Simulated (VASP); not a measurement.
# B16WN18 (a cell with a defect) in VASP: single point with PBE

Aim: the single point of B16WN18 (a cell with a defect) with PBE.

Program: VASP 6.6.1. These are calculated values, not measurements. Logs are shortened: lines on timing, memory, paths and dates and some standing lists are left out, and cuts for length are marked.

**1. The cell of the first run**

The cell holds a defect, 35 atoms: a = 7.465 Å, b = 7.465 Å, c = 6.495 Å, α = 90.00°, β = 90.00°, γ = 120.00°.

**2. Single point, PBE, collinear spin**

INCAR reads:

```
PREC = Accurate
ENCUT = 520
EDIFF = 1E-6
ISMEAR = 0
SIGMA = 0.01
LREAL = Auto
LASPH = T
NELM = 200
ALGO = Normal
ISIF = 2
LWAVE = F
LCHARG = F
ISPIN = 2
MAGMOM = 0 0 0.01 0 0.01 0 0 0 0 0 0 0 0 0 0 0 0.33 0.03 0 0.07 0.01 0.11 0.01 0.14 0.01 0.24 0 0.02 0.01 0.03 0 0.44 0 0.1 0
LORBIT = 11
NUPDOWN = 3.0
LMAXMIX = 4
GGA = PE
NELECT = 151.0
NBANDS = 103
GGA_COMPAT = F
```

KPOINTS reads:

```
Automatic mesh
0
Gamma
  1 1 1
  0.25 0.25 0.25
```

POSCAR reads:

```
B16WN18
1.0
    7.4650312800      0.0000000000      0.0000000000
   -3.7325156400      6.4649067300      0.0000000000
    0.0000000000      0.0000000000      6.4954828800
B W N
16 1 18
Direct
    0.1552095668      0.2748329141      0.2362979285
    0.1554521537      0.6057977293      0.2597750044
    0.1594252891      0.3961376392      0.7354349135
    0.1545229023      0.9359418399      0.2393375559
    0.1681776032      0.7240146557      0.7731566293
    0.4937755201      0.2753478963      0.2381364880
    0.5052180254      0.0359194266      0.6988253186
    0.4901748312      0.6060570255      0.2602350458
    0.4898329831      0.9392235137      0.2420979308
    0.4989903851      0.7067995055      0.7747153153
    0.8236277755      0.2736809942      0.2413567653
    0.8298050161      0.0479928752      0.7347248782
    0.8230293443      0.6058516671      0.2619565260
    0.8264309369      0.3829249891      0.7434811847
    0.8228823553      0.9390336272      0.2501570135
    0.8444849116      0.7272758263      0.7924833458
    0.2716573168      0.1622287353      0.8380178270
    0.0493116058      0.1736052159      0.7148001965
    0.2677881140      0.1623797711      0.1953820975
    0.0509583602      0.5046772196      0.7406821033
    0.2667689498      0.4947436976      0.2598068534
    0.0689866133      0.8410716423      0.8192608597
    0.2672289838      0.8288152597      0.2528743398
    0.4020214718      0.1399459970      0.6178839108
    0.6008136098      0.1619518990      0.2281992958
    0.3754815206      0.4836590049      0.7955119967
    0.6002844378      0.4950396376      0.2611913338
    0.3913187223      0.8202186117      0.7494203429
    0.6004505741      0.8288372033      0.2545928416
    0.7228454567      0.1599286767      0.7263138721
    0.9340669522      0.1620933256      0.2367841632
    0.7415997106      0.5077695232      0.7904210365
    0.9335069732      0.4951387466      0.2558124012
    0.7240063278      0.8273238764      0.7687750794
    0.9343091396      0.8292953915      0.2620976051
```

Potentials or basis: VASP PAW PBE potentials, release 64 (B, W_sv, N).

Command:

```sh
cat potpaw_PBE.64/B/POTCAR potpaw_PBE.64/W_sv/POTCAR potpaw_PBE.64/N/POTCAR > POTCAR
mpirun -np 1 vasp_std > vasp.out
```

OUTCAR:

```text
PREC = Accurate
   ENCUT = 520
   EDIFF = 1E-6
   ISMEAR = 0
   LREAL = Auto
   LASPH = T
   NELM = 200
   ISIF = 2
   ISPIN = 2
   LORBIT = 11
   NUPDOWN = 3.0
   GGA = PE
   NELECT = 151.0

 ion  position               nearest neighbor table
   1  0.155  0.275  0.236-  31 1.43  21 1.43  19 1.48
   2  0.155  0.606  0.260-  33 1.44  21 1.44  23 1.44
   3  0.159  0.396  0.735-  20 1.40  18 1.44  26 1.46  17 2.38
   4  0.155  0.936  0.239-  23 1.42  35 1.43  19 1.49
   5  0.168  0.724  0.773-  22 1.43  20 1.43  28 1.46
   6  0.494  0.275  0.238-  25 1.43  27 1.43  19 1.49
   7  0.505  0.036  0.699-  30 1.42  28 1.43  24 1.44  17 2.53
   8  0.490  0.606  0.260-  27 1.43  29 1.44  21 1.44
   9  0.490  0.939  0.242-  29 1.43  23 1.44  25 1.44
  10  0.499  0.707  0.775-  28 1.44  26 1.45  34 1.46
  11  0.824  0.274  0.241-  33 1.43  31 1.44  25 1.44
  12  0.830  0.048  0.735-  30 1.42  18 1.43  34 1.44
  13  0.823  0.606  0.262-  33 1.43  27 1.44  35 1.44
  14  0.826  0.383  0.743-  32 1.40  30 1.45  20 1.45
  15  0.823  0.939  0.250-  35 1.43  29 1.44  31 1.44
  16  0.844  0.727  0.792-  32 1.42  34 1.44  22 1.46
  17  0.272  0.162  0.838-  24 1.78  18 1.88  22 2.10  26 2.14  19 2.32   3 2.38   7 2.53
  18  0.049  0.174  0.715-  12 1.43   3 1.44  17 1.88
  19  0.268  0.162  0.195-   1 1.48   6 1.49   4 1.49  17 2.32
  20  0.051  0.505  0.741-   3 1.40   5 1.43  14 1.45
  21  0.267  0.495  0.260-   1 1.43   2 1.44   8 1.44
  22  0.069  0.841  0.819-   5 1.43  16 1.46  17 2.10
  23  0.267  0.829  0.253-   4 1.42   9 1.44   2 1.44
  24  0.402  0.140  0.618-   7 1.44  17 1.78
  25  0.601  0.162  0.228-   6 1.43   9 1.44  11 1.44
  26  0.375  0.484  0.796-  10 1.45   3 1.46  17 2.14
  27  0.600  0.495  0.261-   6 1.43   8 1.43  13 1.44
  28  0.391  0.820  0.749-   7 1.43  10 1.44   5 1.46
  29  0.600  0.829  0.255-   9 1.43  15 1.44   8 1.44
  30  0.723  0.160  0.726-  12 1.42   7 1.42  14 1.45
  31  0.934  0.162  0.237-   1 1.43  11 1.44  15 1.44
  32  0.742  0.508  0.790-  14 1.40  16 1.42
  33  0.934  0.495  0.256-  13 1.43  11 1.43   2 1.44
  34  0.724  0.827  0.769-  16 1.44  12 1.44  10 1.46
  35  0.934  0.829  0.262-   4 1.43  15 1.43  13 1.44

  LATTYP: Found a hexagonal cell.
 ALAT       =     7.4650312800
 C/A-ratio  =     0.8701213212

  Lattice vectors:

 A1 = (   7.4650312800,   0.0000000000,   0.0000000000)
 A2 = (  -3.7325156400,   6.4649067300,   0.0000000000)
 A3 = (   0.0000000000,   0.0000000000,   6.4954828800)

Analysis of symmetry for initial positions (statically):
=====================================================================
 Subroutine PRICEL returns:
 Original cell was already a primitive cell.

 Routine SETGRP: Setting up the symmetry group for a
 hexagonal supercell.

 Subroutine GETGRP returns: Found  1 space group operations
 (whereof  1 operations were pure point group operations)
 out of a pool of 24 trial point group operations.

The static configuration has the point symmetry C_1 .

Analysis of symmetry for dynamics (positions and initial velocities):
=====================================================================
 Subroutine PRICEL returns:
 Original cell was already a primitive cell.

 Routine SETGRP: Setting up the symmetry group for a
 hexagonal supercell.

 Subroutine GETGRP returns: Found  1 space group operations
 (whereof  1 operations were pure point group operations)
 out of a pool of 24 trial point group operations.

The dynamic configuration has the point symmetry C_1 .

Analysis of structural, dynamic, and magnetic symmetry:
=====================================================================
 Subroutine PRICEL returns:
 Original cell was already a primitive cell.

 Routine SETGRP: Setting up the symmetry group for a
 hexagonal supercell.

 Subroutine GETGRP returns: Found  1 space group operations
 (whereof  1 operations were pure point group operations)
 out of a pool of 24 trial point group operations.

The overall configuration has the point symmetry C_1 .

 Subroutine INISYM returns: Found  1 space group operations
 (whereof  1 operations are pure point group operations),
 and found     1 'primitive' translations

[... 112 lines left out ...]

 Found      6 irreducible k-points:

 Following reciprocal coordinates:
            Coordinates               Weight
  0.250000  0.250000  0.250000      2.000000
 -0.250000  0.500000  0.250000      2.000000
  0.500000  0.250000  0.250000      2.000000
 -0.250000 -0.250000  0.250000      2.000000
  0.250000  0.500000  0.250000      2.000000
  0.500000 -0.250000  0.250000      2.000000
   k-points           NKPTS =      6   k-points in BZ     NKDIM =      6   number of bands    NBANDS=    103
   number of dos      NEDOS =    301   number of ions     NIONS =     35
   total plane-waves  NPLWV = 150528
   dimension x,y,z NGX =    56 NGY =   56 NGZ =   48
   dimension x,y,z NGXF=   112 NGYF=  112 NGZF=   96
   ions per type =              16   1  18
   NGX,Y,Z   is equivalent  to a cutoff of  12.47, 12.47, 12.29 a.u.
   NGXF,Y,Z  is equivalent  to a cutoff of  24.94, 24.94, 24.57 a.u.
 SYSTEM =  unknown system
   PREC   = accura    normal or accurate (medium, high low for compatibility)
   ISTART =      0    job   : 0-new  1-cont  2-samecut
   ICHARG =      2    charge: 1-file 2-atom 10-const
   ISPIN  =      2    spin polarized calculation?
   LNONCOLLINEAR =      F non collinear calculations
   LSORBIT =      F    spin-orbit coupling
   LASPH  =      T    aspherical Exc in radial PAW
   ENCUT  =  520.0 eV  38.22 Ry    6.18 a.u.  13.88 13.88 12.08*2*pi/ulx,y,z
   NELM   =    200;   NELMIN=  2; NELMDL= -5     # of ELM steps
   EDIFF  = 0.1E-05   stopping-criterion for ELM
   LREAL  =      T    real-space projection
   EDIFFG = 0.1E-04   stopping-criterion for IOM
   NSW    =      0    number of steps for IOM
   IBRION =     -1    ionic relax: 0-MD 1-quasi-New 2-CG
   NFREE  =      0    steps in history (QN), initial steepest desc. (CG)
   ISIF   =      2    stress and relaxation
   ISYM   =      2    0-nonsym 1-usesym 2-fastsym
   POTIM  = 0.5000    time-step for ionic-motion
   TEBEG  =    0.0;   TEEND  =   0.0 temperature during run
   PSTRESS=    0.0 pullay stress
   NELECT =     151.0000    total number of electrons
   NUPDOWN=       3.0000    fix difference up-down
   EMIN   =  10.00;   EMAX   =-10.00  energy-range for DOS
   EFERMI =   0.00;   METHOD = LEGACY
   ISMEAR =     0;   SIGMA  =   0.01  broadening in eV -4-tet -1-fermi 0-gaus
   EFERMI_NEDOS =   21; number of points for ismear=-14 and -15
   IALGO  =     38    algorithm
   IMIX   =      4    mixing-type and parameters
     AMIX     =   0.40;   BMIX     =  1.00
     AMIX_MAG =   1.60;   BMIX_MAG =  1.00
  volume/ion in A,a.u.               =       8.96        60.44
  Fermi-wavevector in a.u.,A,eV,Ry     =   1.283311  2.425107 22.407272  1.646888
  Thomas-Fermi vector in A             =   2.415572
   LORBIT       =     11    0 simple, 1 ext, 2 COOP (PROOUT), +10 PAW based schemes
   GGA     = PE    functional components
   LHFCALC =     F    Hartree Fock is set to
   AEXX    =    0.0000 exact exchange contribution
   IVDW    =     0    specifies the selected vdW correction
   LEPSILON=     F    determine dielectric tensor
   LRPA    =     F    only Hartree local field effects (RPA)
 spin polarized calculation
 Gauss-broadening in eV      SIGMA  =   0.01
  energy-cutoff  :      520.00
  volume of cell :      313.48
 maximum number of plane-waves:      8452
   NGX = 27   NGY = 27   NGZ = 25

 number of electron     151.0000004 magnetization       3.0000202

 Free energy of the ion-electron system (eV)
  ---------------------------------------------------
  ext. energy  EPLUGINS =         0.00000000
  ---------------------------------------------------
  free energy    TOTEN  =      -306.59017051 eV

  energy without entropy =     -306.59017051  energy(sigma->0) =     -306.59017051

 E-fermi :   2.9431     XC(G=0): -10.4079

 val. band max:        4.4790540752   @ k =   0.2500   0.5000   0.2500
 cond. band min:       2.9979730323   @ k =   0.2500   0.5000   0.2500
 fundamental gap:     -1.4810810429
 Fermi energy:         4.5789056018

 spin component 1

 k-point     1 :       0.2500    0.2500    0.2500
  band No.  band energies     occupation
      1     -70.9538      1.00000
      2     -35.5743      1.00000
      3     -35.3784      1.00000
      4     -35.0916      1.00000
      5     -14.6433      1.00000
      6     -14.3623      1.00000
[... 529 lines left out ...]
     86       8.8165      0.00000
     87       8.9439      0.00000
 Fermi energy:         2.9431257396

 spin component 2

 k-point     1 :       0.2500    0.2500    0.2500
  band No.  band energies     occupation
      1     -70.6134      1.00000
      2     -35.3415      1.00000
      3     -34.8024      1.00000
      4     -34.5342      1.00000
      5     -14.6102      1.00000
      6     -14.2282      1.00000
[... 529 lines left out ...]
     86       8.9094      0.00000
     87       9.0460      0.00000
 [bands above 87 left out]

------------------------ aborting loop because EDIFF is reached ----------------------------------------

  FORCE on cell =-STRESS in cart. coord.  units (eV):
  Direction    XX          YY          ZZ          XY          YZ          ZX
  --------------------------------------------------------------------------------------
  -------------------------------------------------------------------------------------
  Total       25.2679711      7.2135906     -0.1747202     -6.6353107      0.1901731      0.0537196
  in kB      129.1444111     36.8686073     -0.8929936    -33.9130233      0.9719733      0.2745605
  external PRESSURE =      55.0400083 kB  Pullay stress =       0.0000000 kB

 VOLUME and BASIS-vectors are now :
 -----------------------------------------------------------------------------
  energy-cutoff  :      520.00
  volume of cell :      313.48
      direct lattice vectors                 reciprocal lattice vectors
     7.465031280  0.000000000  0.000000000     0.133957912  0.077340636  0.000000000
    -3.732515640  6.464906730  0.000000000     0.000000000  0.154681273  0.000000000
     0.000000000  0.000000000  6.495482880     0.000000000  0.000000000  0.153953142

 POSITION                                       TOTAL-FORCE (eV/Angst)
 -----------------------------------------------------------------------------------
      0.13283      1.77677      1.53487        -0.153186      0.122963      0.067737
     -1.10069      3.91643      1.68736        -0.108861      0.132002      0.008307
     -0.28848      2.56099      4.77700         0.104143      0.106662     -0.032568
     -2.33990      6.05078      1.55461        -0.115418      0.131258     -0.036796
     -1.44694      4.68069      5.02203        -0.087358     -0.108824     -0.063671
      2.65831      1.78010      1.54681        -0.167911      0.043681      0.007576
[... 27 lines left out ...]
      2.31673      5.34857      4.99357        -0.138253      0.094365     -0.072952
      3.87929      5.36132      1.70245         0.147585     -0.089733     -0.009247
 -----------------------------------------------------------------------------------
    total drift:                               -0.003259      0.007509     -0.002688

  FREE ENERGIE OF THE ION-ELECTRON SYSTEM (eV)
  ---------------------------------------------------
  free  energy   TOTEN  =      -306.5901705077 eV

  energy  without entropy=     -306.5901705077  energy(sigma->0) =     -306.59017051

 total charge

# of ion       s       p       d       tot
------------------------------------------
    1        0.751   1.422   0.000   2.173
    2        0.753   1.437   0.000   2.190
    3        0.760   1.473   0.000   2.233
    4        0.747   1.404   0.000   2.152
    5        0.752   1.432   0.000   2.184
    6        0.747   1.411   0.000   2.158
[... 27 lines left out ...]
   34        1.232   2.768   0.000   4.000
   35        1.231   2.801   0.000   4.032
--------------------------------------------------
tot         36.737  78.639   3.406 118.782

 magnetization (x)

# of ion       s       p       d       tot
------------------------------------------
    1        0.001   0.003   0.000   0.003
    2       -0.000   0.000   0.000   0.000
    3        0.010   0.010   0.000   0.021
    4        0.001   0.003   0.000   0.004
    5        0.001   0.005   0.000   0.007
    6       -0.000   0.000   0.000   0.000
[... 27 lines left out ...]
   34        0.003   0.076   0.000   0.080
   35        0.000   0.010   0.000   0.010
--------------------------------------------------
tot          0.096   1.480   0.674   2.250
```

It took 12 min on 1 thread of Intel Xeon Platinum 8488C (Sapphire Rapids), shared host; peak memory 0.63 GiB.

Results:

```
Free energy                                           : -306.5902 eV
Largest force                                         : 0.455 eV/Å
Net moment                                            : 3.00 μB per cell
Site moments                                          : B +0.00, +0.02, +0.01, -0.00 (each value once); W +0.70; N +0.04, +0.00, +0.08, +0.01, +0.15, +0.02, +0.26, +0.05, +0.57 (each value once) μB
Valence electrons inside the program's atomic spheres : B 2.17, 2.19, 2.23, 2.15, 2.18, 2.16, 2.13, 2.21, 2.20 (each value once); W 12.17; N 3.97, 4.03, 3.88, 3.81, 3.85, 4.04, 4.01, 3.82, 4.00 (each value once)
```

Forces on the atoms (eV/Å):
```
B   -0.153  0.123  0.068
B   -0.109  0.132  0.008
B    0.104  0.107 -0.033
B   -0.115  0.131 -0.037
B   -0.087 -0.109 -0.064
B   -0.168  0.044  0.008
B    0.004  0.073 -0.077
B   -0.216  0.135 -0.017
B   -0.177  0.062 -0.014
B    0.260 -0.147  0.135
B   -0.233  0.030 -0.025
B    0.307 -0.319  0.103
B   -0.178  0.110  0.037
B    0.244  0.070 -0.018
B   -0.208  0.117 -0.023
B   -0.076 -0.065 -0.110
W    0.253  0.245  0.284
N   -0.344 -0.093 -0.132
N    0.112 -0.083  0.004
N   -0.129  0.001  0.003
N    0.150 -0.136 -0.008
N    0.102 -0.112  0.008
N    0.185 -0.126  0.008
N   -0.052  0.003 -0.169
N    0.247  0.003  0.010
N   -0.057 -0.055  0.040
N    0.159 -0.109  0.005
N   -0.109  0.119  0.016
N    0.178 -0.112  0.030
N   -0.166  0.129 -0.013
N    0.172 -0.110  0.015
N   -0.073  0.044  0.046
N    0.164 -0.107 -0.006
N   -0.138  0.094 -0.073
N    0.148 -0.090 -0.009
```

Caveat: the k points lie up to 0.97 Å⁻¹ apart; the cell carries a net charge on a neutralising background, which shifts energy and pressure; the cell is charged against a uniform background, so pressure and absolute levels hang on convention; the moment is held away from its start; spin-orbit coupling is left out, which moves the levels of the heavy elements; the total moment is fixed, so each spin has its own Fermi level.
